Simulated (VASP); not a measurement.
# MnSe: the relaxed cell at several levels, part 2 of 4

How close do the usual functionals, with and without dispersion, come to the cell of MnSe? LASPH is on for some levels and off for others; the table marks which. The start is a cell from a database of measured crystal structures.

VASP 6.6.1, plane waves and PAW; the level of theory is named at each step.

Still holding for the runs below: The cell holds one magnetic atom, so no antiferromagnetic order fits into it. Experiment finds antiferromagnetic order in this phase (below 130 K, arxiv:1410.6562), so this ferromagnetic run describes another state. The k-mesh is coarse for a metal.

So far. Step 2 (Relaxation with LDA, k-mesh 7×7×7): It ends with forces that vanish by symmetry and a pressure of 0.02 GPa. The volume lies -17.9 % from that of the database's start, which holds the thermal and zero-point expansion of its experiment. That is far more than a functional's usual error. The conventional cell has a = 5.093 Å. The largest moment is 3.54 μB.

The database entry behind the starting cell differs from later determinations by our own check (about 0.4 % short), so it need not match the best structure at ambient conditions.

## Step 3: Relaxation with PBEsol, k-mesh 7×7×7

This step: PBEsol, spin-polarised from a ferromagnetic start (one magnetic atom a cell); plane waves and PAW (Mn_pv, Se) (VASP 6.6.1).

PBEsol restores the gradient expansion of exchange and is tuned for the cells of solids.

File INCAR:

```
SYSTEM = MnSe
PREC = Accurate
ENCUT = 520
EDIFF = 1E-06
NELM = 100
ISMEAR = -1
SIGMA = 0.05
LREAL = .FALSE.
ALGO = Normal
GGA = PS
NBANDS = 16
ISPIN = 2
MAGMOM = 4 0
LMAXMIX = 4
LORBIT = 11
LWAVE = .FALSE.
LCHARG = .FALSE.
KPAR = 2
IBRION = 2
NSW = 60
ISIF = 3
EDIFFG = -0.01
```

File POSCAR:

```
MnSe
1.0
    0.0000000000      2.7200000000      2.7200000000
    2.7200000000      0.0000000000      2.7200000000
    2.7200000000      2.7200000000      0.0000000000
Mn Se
1 1
Direct
    0.0000000000      0.0000000000      0.0000000000
    0.5000000000      0.5000000000      0.5000000000
```

File KPOINTS:

```
Automatic mesh
0
Gamma
7 7 7
0 0 0
```

The projector-augmented-wave data sets are Mn_pv and Se (PBE family, release 64).

Launch:

```
> mpirun -np 2 vasp_std
```

Output:

```text
[banner, memory and clock lines left out]
running    2 mpi-ranks, on    1 nodes
 distrk:  each k-point on    1 cores,    2 groups
 distr:  one band on    1 cores,    1 groups

 POSCAR found type information on POSCAR MnSe
 POSCAR found :  2 types and       2 ions
 [... a notice as in an earlier step ...]

 LDA part: xc-table for (Slater+PW92), standard interpolation
 POSCAR, INCAR and KPOINTS ok, starting setup
 FFT: planning ... GRIDC
 FFT: planning ... GRID_SOFT
 FFT: planning ... GRID
 WAVECAR not read
 entering main loop
       N       E                     dE             d eps       ncg     rms          rms(c)
DAV:   1     0.136912161016E+03    0.13691E+03   -0.10512E+04  1304   0.119E+03
DAV:   2    -0.925119139117E+01   -0.14616E+03   -0.13928E+03  1432   0.316E+02
DAV:   3    -0.149425340872E+02   -0.56913E+01   -0.56516E+01  1584   0.686E+01
DAV:   4    -0.149999932775E+02   -0.57459E-01   -0.57455E-01  1440   0.707E+00
DAV:   5    -0.150009341295E+02   -0.94085E-03   -0.94085E-03  1560   0.907E-01    0.927E+00
DAV:   6    -0.140920683664E+02    0.90887E+00   -0.80819E+00  1304   0.344E+01    0.939E+00
DAV:   7    -0.139973482523E+02    0.94720E-01   -0.88009E-01  1288   0.144E+01    0.488E+00
DAV:   8    -0.139970135103E+02    0.33474E-03   -0.33023E-02  1384   0.159E+00    0.267E+00
DAV:   9    -0.139889520364E+02    0.80615E-02   -0.18133E-02  1488   0.153E+00    0.451E-01
DAV:  10    -0.139903779659E+02   -0.14259E-02   -0.42715E-03  1376   0.705E-01    0.166E-01
DAV:  11    -0.139905201012E+02   -0.14214E-03   -0.49818E-04  1416   0.164E-01    0.665E-02
DAV:  12    -0.139905266627E+02   -0.65615E-05   -0.76939E-05  1336   0.777E-02    0.424E-02
DAV:  13    -0.139905274970E+02   -0.83429E-06   -0.64273E-06  1392   0.315E-02
   1 F= -.13990527E+02 E0= -.13987380E+02  d E =-.139905E+02  mag=     4.6840
 curvature:   0.00 expect dE= 0.000E+00 dE for cont linesearch  0.000E+00
 trial: gam= 0.00000 g(F)=  0.166E-60 g(S)=  0.127E+00 ort = 0.000E+00 (trialstep = 0.100E+01)
 search vector abs. value=  0.127E+00
 bond charge predicted
       N       E                     dE             d eps       ncg     rms          rms(c)
DAV:   1    -0.168347362012E+02   -0.28442E+01   -0.39384E+01  1280   0.851E+01    0.162E+01
DAV:   2    -0.144846939187E+02    0.23500E+01   -0.14024E+01  1280   0.505E+01    0.117E+01
DAV:   3    -0.140691347059E+02    0.41556E+00   -0.20449E+00  1328   0.230E+01    0.438E+00
DAV:   4    -0.140680301122E+02    0.11046E-02   -0.52982E-01  1336   0.665E+00    0.224E+00
DAV:   5    -0.140624964217E+02    0.55337E-02   -0.14217E-02  1368   0.131E+00    0.120E+00
DAV:   6    -0.140597009254E+02    0.27955E-02   -0.58770E-03  1432   0.739E-01    0.587E-01
DAV:   7    -0.140583374523E+02    0.13635E-02   -0.22133E-03  1400   0.518E-01    0.953E-02
DAV:   8    -0.140583791316E+02   -0.41679E-04   -0.15910E-04  1360   0.126E-01    0.424E-02
DAV:   9    -0.140583739040E+02    0.52276E-05   -0.42078E-05  1520   0.784E-02    0.237E-02
DAV:  10    -0.140583735393E+02    0.36465E-06   -0.49362E-06  1328   0.202E-02
   2 F= -.14058374E+02 E0= -.14054154E+02  d E =-.678460E-01  mag=     4.4395
[...]
3 F= -.14058437E+02 E0= -.14054355E+02  d E =-.679095E-01  mag=     4.4251
 curvature:  -0.53 expect dE=-0.313E-04 dE for cont linesearch -0.313E-04
 ZBRENT: interpolating
 opt :   1.0455  next Energy=   -14.058460 (dE=-0.679E-01)
 bond charge predicted
       N       E                     dE             d eps       ncg     rms          rms(c)
DAV:   1    -0.140597910367E+02   -0.13535E-02   -0.19012E-02  1280   0.196E+00    0.344E-01
DAV:   2    -0.140587219257E+02    0.10691E-02   -0.58876E-03  1280   0.123E+00    0.319E-01
DAV:   3    -0.140585253358E+02    0.19659E-03   -0.41698E-04  1288   0.340E-01    0.715E-02
DAV:   4    -0.140584976462E+02    0.27690E-04   -0.87138E-05  1392   0.596E-02    0.390E-02
DAV:   5    -0.140584901054E+02    0.75408E-05   -0.25284E-05  1352   0.553E-02    0.186E-02
DAV:   6    -0.140584887139E+02    0.13915E-05   -0.16511E-06  1160   0.129E-02    0.776E-03
DAV:   7    -0.140584885324E+02    0.18159E-06   -0.56793E-07   712   0.883E-03
   4 F= -.14058489E+02 E0= -.14054366E+02  d E =-.679610E-01  mag=     4.4298
 curvature:  -0.39 expect dE=-0.475E-05 dE for cont linesearch -0.475E-05
 trial: gam= 0.00000 g(F)=  0.120E-60 g(S)=  0.122E-04 ort =-0.124E-02 (trialstep = 0.101E+01)
 search vector abs. value=  0.122E-04
 reached required accuracy - stopping structural energy minimisation
```

Elapsed: 41 s, on 2 MPI ranks of Intel Xeon Platinum 8488C (Sapphire Rapids), shared host; peak memory 0.37 GiB.

Parts of OUTCAR (step 3):

```text
The static configuration has the point symmetry O_h .

 Found     20 irreducible k-points:

   NELECT =      19.0000    total number of electrons

 E-fermi :   6.6006

 spin component 1
 k-point     1 :       0.0000    0.0000    0.0000
  band No.  band energies     occupation
    ...
      8       3.3039      1.00000
      9       3.3039      1.00000
     10       5.0849      1.00000
     11       5.0849      1.00000
     12       5.0849      1.00000
     13       8.3516      0.00000
     14      15.1636      0.00000
     15      15.1636      0.00000
     16      15.1636      0.00000

 k-point     2 :       0.1429    0.0000    0.0000
  band No.  band energies     occupation
    ...
      8       3.3168      1.00000
      9       3.3168      1.00000
     10       4.1912      1.00000
     11       5.6791      1.00000
     12       5.6791      1.00000
     13       9.6588      0.00000
     14      13.7085      0.00000
     15      14.8223      0.00000
     16      14.8223      0.00000

 k-point     3 :       0.2857    0.0000    0.0000
  band No.  band energies     occupation
    ...
      6       2.1185      1.00000
      7       2.1185      1.00000
      8       3.5304      1.00000
      9       3.5304      1.00000
     10       3.9863      1.00000
     11       6.6270      0.37086
     12       6.6270      0.37085
     13      10.0027      0.00000
     14      13.1172      0.00000
     15      13.1172      0.00000
    ...

 k-point     4 :       0.4286    0.0000    0.0000
  band No.  band energies     occupation
    ...
      6       1.7274      1.00000
      7       1.7274      1.00000
      8       3.7153      1.00000
      9       3.7153      1.00000
     10       4.0887      1.00000
     11       7.3201      0.00000
     12       7.3201      0.00000
     13       9.2562      0.00000
     14      11.8703      0.00000
     15      11.8703      0.00000
    ...

  Total        0.0129743      0.0129743      0.0129743      0.0000000      0.0000000      0.0000000
  in kB        0.5718111      0.5718111      0.5718111      0.0000000      0.0000000      0.0000000
  external PRESSURE =       0.5718111 kB  Pullay stress =       0.0000000 kB

  energy-cutoff  :      520.00
  volume of cell :       36.35
      direct lattice vectors                 reciprocal lattice vectors
     0.000000000  2.629280707  2.629280707    -0.190166078  0.190166078  0.190166078
     2.629280707  0.000000000  2.629280707     0.190166078 -0.190166078  0.190166078
     2.629280707  2.629280707  0.000000000     0.190166078  0.190166078 -0.190166078

 POSITION                                       TOTAL-FORCE (eV/Angst)
 -----------------------------------------------------------------------------------
      0.00000      0.00000      0.00000         0.000000      0.000000      0.000000
      2.62928      2.62928      2.62928        -0.000000      0.000000     -0.000000
 -----------------------------------------------------------------------------------
    total drift:                               -0.000000      0.000000      0.000000

  FREE ENERGIE OF THE ION-ELECTRON SYSTEM (eV)
  ---------------------------------------------------
  free  energy   TOTEN  =       -14.0584885324 eV

  energy  without entropy=      -14.0502429248  energy(sigma->0) =      -14.05436573

 total charge
# of ion       s       p       d       tot
------------------------------------------
    1        0.239   6.188   4.986  11.413
    2        1.451   2.398   0.048   3.897
--------------------------------------------------
tot          1.690   8.586   5.034  15.310

 magnetization (x)
# of ion       s       p       d       tot
------------------------------------------
    1        0.057   0.046   3.942   4.045
    2        0.026   0.029   0.019   0.073
--------------------------------------------------
tot          0.083   0.075   3.961   4.118

[... 8 parts as in an earlier step ...]

[... 9 further parts left out ...]
```

LASPH is off, so gradient terms of the non-spherical density inside the spheres are left out; for open d or f shells this can shift gaps and moments. The PAW data sets were made with PBE, which is usual practice but a small mismatch for other functionals.

Step by step:

```csv
step,energy less that of the first step (eV),largest force (eV/Å),pressure (GPa),volume (Å³)
1,0.0000,0.0000,-5.26,40.25
2,-0.0678,0.0000,-0.37,36.52
3,-0.0679,0.0000,0.13,36.28
4,-0.0680,0.0000,0.06,36.35
```

```csv
"conventional cell, symmetrised",before,after,change
a (Å),5.440,5.259,-3.3 %
b (Å),5.440,5.259,-3.3 %
c (Å),5.440,5.259,-3.3 %
volume (Å³/atom),20.12,18.18,-9.7 %
```

Final coordinates:

```cif
data_structure
_symmetry_space_group_name_H-M 'P 1'
_symmetry_Int_Tables_number 1
_cell_length_a 3.7184
_cell_length_b 3.7184
_cell_length_c 3.7184
_cell_angle_alpha 60.000
_cell_angle_beta 60.000
_cell_angle_gamma 60.000
_cell_volume 36.35
loop_
_atom_site_label
_atom_site_type_symbol
_atom_site_fract_x
_atom_site_fract_y
_atom_site_fract_z
_atom_site_occupancy
Mn1 Mn 0.00000 0.00000 0.00000 1
Se2 Se 0.50000 0.50000 0.50000 1
```

Numbers from this step:

| Item | Value |
| --- | --- |
| free energy (TOTEN) | -14.06 eV |
| energy at zero smearing | -14.05 eV |
| Fermi energy | 6.601 eV |
| pressure | 0.05718 GPa |
| moment of the cell, from the last line of the log | 4.430 μB |
| SCF cycles over all ionic steps | 37 |

Spin moment in the PAW sphere by atom:

```csv
atom,spin moment in the PAW sphere (μB)
Mn1,4.04
Se2,0.07
```

It ends at 18.18 Å³/atom, -9.7 % from the start, with 0.06 GPa left. The conventional cell has a = 5.259 Å. The largest moment is 4.04 μB.

## Step 4: Relaxation with r2SCAN + rVV10, k-mesh 7×7×7

This step: r2SCAN with rVV10, spin-polarised from a ferromagnetic start (one magnetic atom a cell); plane waves and PAW (Mn_pv, Se) (VASP 6.6.1).

r2SCAN adds the kinetic-energy density, costs more than a GGA and is run with LASPH. LUSE_VDW switches on a nonlocal correlation term for dispersion.

Edit INCAR of step 3 so:

```diff
@@ -9,3 +9,8 @@
 ALGO = Normal
-GGA = PS
+METAGGA = R2SCAN
+LUSE_VDW = .TRUE.
+IVDW_NL = 2
+BPARAM = 11.95
+CPARAM = 0.0093
+LASPH = .TRUE.
 NBANDS = 16
```

POSCAR is that of step 3.

KPOINTS is that of step 3.

Launch:

```
> mpirun -np 2 vasp_std
```

Output:

```text
[banner, memory and clock lines left out]
running    2 mpi-ranks, on    1 nodes
[...]
|                                                                             |
|               ----> ADVICE to this user running VASP <----                  |
|                                                                             |
|     You have switched on vdW-DFT.                                           |
|     This routine was written and supplied by Jiri Klimes. We recommend      |
|     that you carefully read and cite the following publications:            |
|       J. Klimes, D.R. Bowler, A. Michelides                                 |
|          J. Phys.: Cond Matt. 22 022201 (2010)                              |
|       J. Klimes, D.R. Bowler, A. Michelides                                 |
|          Phys. Rev. B. 83, 195131 (2011)                                    |
|     and references therein.                                                 |
|                                                                             |

[...]
Total rVV10 correction in eV:      0.4886171    20.7309749
DAV:   5    -0.303585684293E+02    0.67643E-05   -0.47350E-05  1344   0.431E-02    0.230E-02
Total rVV10 correction in eV:      0.4885924    20.7309749
Total rVV10 correction in eV:      0.4885924    20.7309749
DAV:   6    -0.303585717595E+02   -0.33303E-05   -0.11782E-05  1416   0.450E-02    0.192E-02
Total rVV10 correction in eV:      0.4885610    20.7309749
Total rVV10 correction in eV:      0.4885610    20.7309749
DAV:   7    -0.303585770366E+02   -0.52770E-05   -0.36262E-06  1320   0.222E-02    0.226E-03
Total rVV10 correction in eV:      0.4885621    20.7309749
Total rVV10 correction in eV:      0.4885621    20.7309749
DAV:   8    -0.303585773127E+02   -0.27610E-06   -0.10176E-07   640   0.323E-03
Total rVV10 correction in eV:      0.4885634    20.7309749
Total rVV10 correction in eV:      0.4885634    20.7309749
Total rVV10 correction in eV:      0.4885629    20.7309749
Total rVV10 correction in eV:      0.4885629    20.7309749
   2 F= -.30358577E+02 E0= -.30357258E+02  d E =-.246220E-04  mag=     4.9705
 trial-energy change:   -0.000025  1 .order   -0.000059   -0.000153    0.000035
 step:   0.5420(harm=  0.8129)  dis= 0.00000  next Energy=   -30.358589 (dE=-0.360E-04)
 reached required accuracy - stopping structural energy minimisation
```

Wall time 2.4 min (2 MPI ranks); peak memory 0.61 GiB; 4.5 min of CPU time.

From OUTCAR (step 4):

```text
  Total       -0.0105766     -0.0105766     -0.0105766     -0.0000000     -0.0000000      0.0000000
  in kB       -0.4196385     -0.4196385     -0.4196385     -0.0000000     -0.0000000      0.0000000
  external PRESSURE =      -0.4196385 kB  Pullay stress =       0.0000000 kB

 POSITION                                       TOTAL-FORCE (eV/Angst)
 -----------------------------------------------------------------------------------
      2.72301      2.72301      5.44603         0.000000      0.000000      0.000000
      2.72301      2.72301      2.72301         0.000000      0.000000     -0.000000
 -----------------------------------------------------------------------------------
    total drift:                                0.000000      0.000000      0.000000

  FREE ENERGIE OF THE ION-ELECTRON SYSTEM (eV)
  ---------------------------------------------------
  free  energy   TOTEN  =       -30.3585773127 eV

  energy  without entropy=      -30.3559385563  energy(sigma->0) =      -30.35725793

 magnetization (x)
# of ion       s       p       d       tot
------------------------------------------
    1        0.057   0.040   4.400   4.497
    2        0.026   0.084   0.015   0.125
--------------------------------------------------
tot          0.083   0.125   4.415   4.622

[... 2 parts as in an earlier step ...]

[... 2 further parts left out ...]
[key lines of the parts left out:]
E-fermi :   5.6631
```

The steps of the relaxation:

```csv
step,energy less that of the first step (eV),largest force (eV/Å),pressure (GPa),volume (Å³)
1,0.0000,0.0000,0.18,40.25
2,0.0000,0.0000,-0.04,40.38
```

```csv
"conventional cell, symmetrised",before,after,change
a (Å),5.440,5.446,+0.1 %
b (Å),5.440,5.446,+0.1 %
c (Å),5.440,5.446,+0.1 %
volume (Å³/atom),20.12,20.19,+0.3 %
```

The relaxed structure:

```xyz
2
Lattice="0.0000 2.7230 2.7230 2.7230 0.0000 2.7230 2.7230 2.7230 0.0000" Properties=species:S:1:pos:R:3 pbc="T T T"
Mn    0.0000    0.0000    0.0000
Se    2.7230    2.7230    2.7230
```

Spin moment in the PAW sphere by atom:

```csv
atom,spin moment in the PAW sphere (μB)
Mn1,4.50
Se2,0.12
```

It ends at 20.19 Å³/atom, +0.3 % from the start, with -0.04 GPa left. The conventional cell has a = 5.446 Å. The largest moment is 4.50 μB.

## Step 5: Relaxation with AM05, k-mesh 7×7×7

This step: AM05, spin-polarised from a ferromagnetic start (one magnetic atom a cell); plane waves and PAW (Mn_pv, Se) (VASP 6.6.1).

AM05 is built from the electron gas and the surface model, and does well on lattice constants.

Edit INCAR of step 4 so:

```diff
@@ -9,8 +9,3 @@
 ALGO = Normal
-METAGGA = R2SCAN
-LUSE_VDW = .TRUE.
-IVDW_NL = 2
-BPARAM = 11.95
-CPARAM = 0.0093
-LASPH = .TRUE.
+GGA = AM
 NBANDS = 16
```

POSCAR is that of step 4.

KPOINTS is that of step 4.

Launch:

```
> mpirun -np 2 vasp_std
```

Output:

```text
[... set-up lines as in an earlier step ...]
 entering main loop
       N       E                     dE             d eps       ncg     rms          rms(c)
DAV:   1     0.137572069800E+03    0.13757E+03   -0.10514E+04  1304   0.119E+03
DAV:   2    -0.866090731328E+01   -0.14623E+03   -0.13935E+03  1432   0.316E+02
DAV:   3    -0.143619799700E+02   -0.57011E+01   -0.56613E+01  1584   0.687E+01
DAV:   4    -0.144194078019E+02   -0.57428E-01   -0.57423E-01  1456   0.707E+00
[...]
DAV:  13    -0.134366303248E+02   -0.28264E-05   -0.67021E-06  1424   0.319E-02    0.262E-02
DAV:  14    -0.134366341741E+02   -0.38493E-05   -0.33409E-06  1328   0.195E-02    0.443E-03
DAV:  15    -0.134366345545E+02   -0.38038E-06   -0.45848E-07   808   0.542E-03
   1 F= -.13436635E+02 E0= -.13433580E+02  d E =-.134366E+02  mag=     4.6882
[...]
2 F= -.13499142E+02 E0= -.13494717E+02  d E =-.625071E-01  mag=     4.4608
[...]
3 F= -.13499600E+02 E0= -.13495417E+02  d E =-.629650E-01  mag=     4.4339
[...]
4 F= -.13499642E+02 E0= -.13495415E+02  d E =-.630074E-01  mag=     4.4390
[...]
reached required accuracy - stopping structural energy minimisation
```

Wall time 51 s (2 MPI ranks); peak memory 0.38 GiB.

Parts of OUTCAR (step 5):

```text
  Total       -0.0040797     -0.0040797     -0.0040797      0.0000000      0.0000000      0.0000000
  in kB       -0.1795713     -0.1795713     -0.1795713      0.0000000      0.0000000      0.0000000
  external PRESSURE =      -0.1795713 kB  Pullay stress =       0.0000000 kB

 POSITION                                       TOTAL-FORCE (eV/Angst)
 -----------------------------------------------------------------------------------
      0.00000      0.00000      0.00000         0.000000      0.000000      0.000000
      2.63041      2.63041      2.63041        -0.000000     -0.000000     -0.000000
 -----------------------------------------------------------------------------------
    total drift:                               -0.000000      0.000000      0.000000

  FREE ENERGIE OF THE ION-ELECTRON SYSTEM (eV)
  ---------------------------------------------------
  free  energy   TOTEN  =       -13.4996419825 eV

  energy  without entropy=      -13.4911886802  energy(sigma->0) =      -13.49541533

 magnetization (x)
# of ion       s       p       d       tot
------------------------------------------
    1        0.052   0.044   3.945   4.041
    2        0.024   0.035   0.019   0.078
--------------------------------------------------
tot          0.076   0.079   3.964   4.120

[... 2 parts as in an earlier step ...]

[... 2 further parts left out ...]
[key lines of the parts left out:]
E-fermi :   6.6040
```

Step by step:

```csv
step,energy less that of the first step (eV),largest force (eV/Å),pressure (GPa),volume (Å³)
1,0.0000,0.0000,-4.96,40.25
2,-0.0625,0.0000,-0.58,36.72
3,-0.0630,0.0000,0.12,36.32
4,-0.0630,0.0000,-0.02,36.40
```

```csv
"conventional cell, symmetrised",before,after,change
a (Å),5.440,5.261,-3.3 %
b (Å),5.440,5.261,-3.3 %
c (Å),5.440,5.261,-3.3 %
volume (Å³/atom),20.12,18.20,-9.6 %
```

The relaxed structure:

```cif
data_structure
_symmetry_space_group_name_H-M 'P 1'
_symmetry_Int_Tables_number 1
_cell_length_a 3.7200
_cell_length_b 3.7200
_cell_length_c 3.7200
_cell_angle_alpha 60.000
_cell_angle_beta 60.000
_cell_angle_gamma 60.000
_cell_volume 36.40
loop_
_atom_site_label
_atom_site_type_symbol
_atom_site_fract_x
_atom_site_fract_y
_atom_site_fract_z
_atom_site_occupancy
Mn1 Mn 0.00000 0.00000 0.00000 1
Se2 Se 0.50000 0.50000 0.50000 1
```

Spin moment in the PAW sphere by atom:

```csv
atom,spin moment in the PAW sphere (μB)
Mn1,4.04
Se2,0.08
```

It ends at 18.20 Å³/atom, -9.6 % from the start, with -0.02 GPa left. The conventional cell has a = 5.261 Å. The largest moment is 4.04 μB.

(Part 2 of 4 ends here.)

[Lines on the potential files, build, host, timing and source positions are cut from VASP's logs without a mark.]

[Logs are printed without paths, hosts, clocks, repeated set-up lines and the standing remarks that a program may print on its own settings, such as how far it seeks lower states.]

[Hosts, paths, dates, database ids (printed as entryN), source tags and the programs' standing remarks are cut or masked in the printed files.]

[A measured line is paired with the nearest computed mode of its activity, which favours agreement.]

[In band tables of VASP the shares of atoms and orbitals are scaled to a sum of 1 inside the atoms' spheres.]
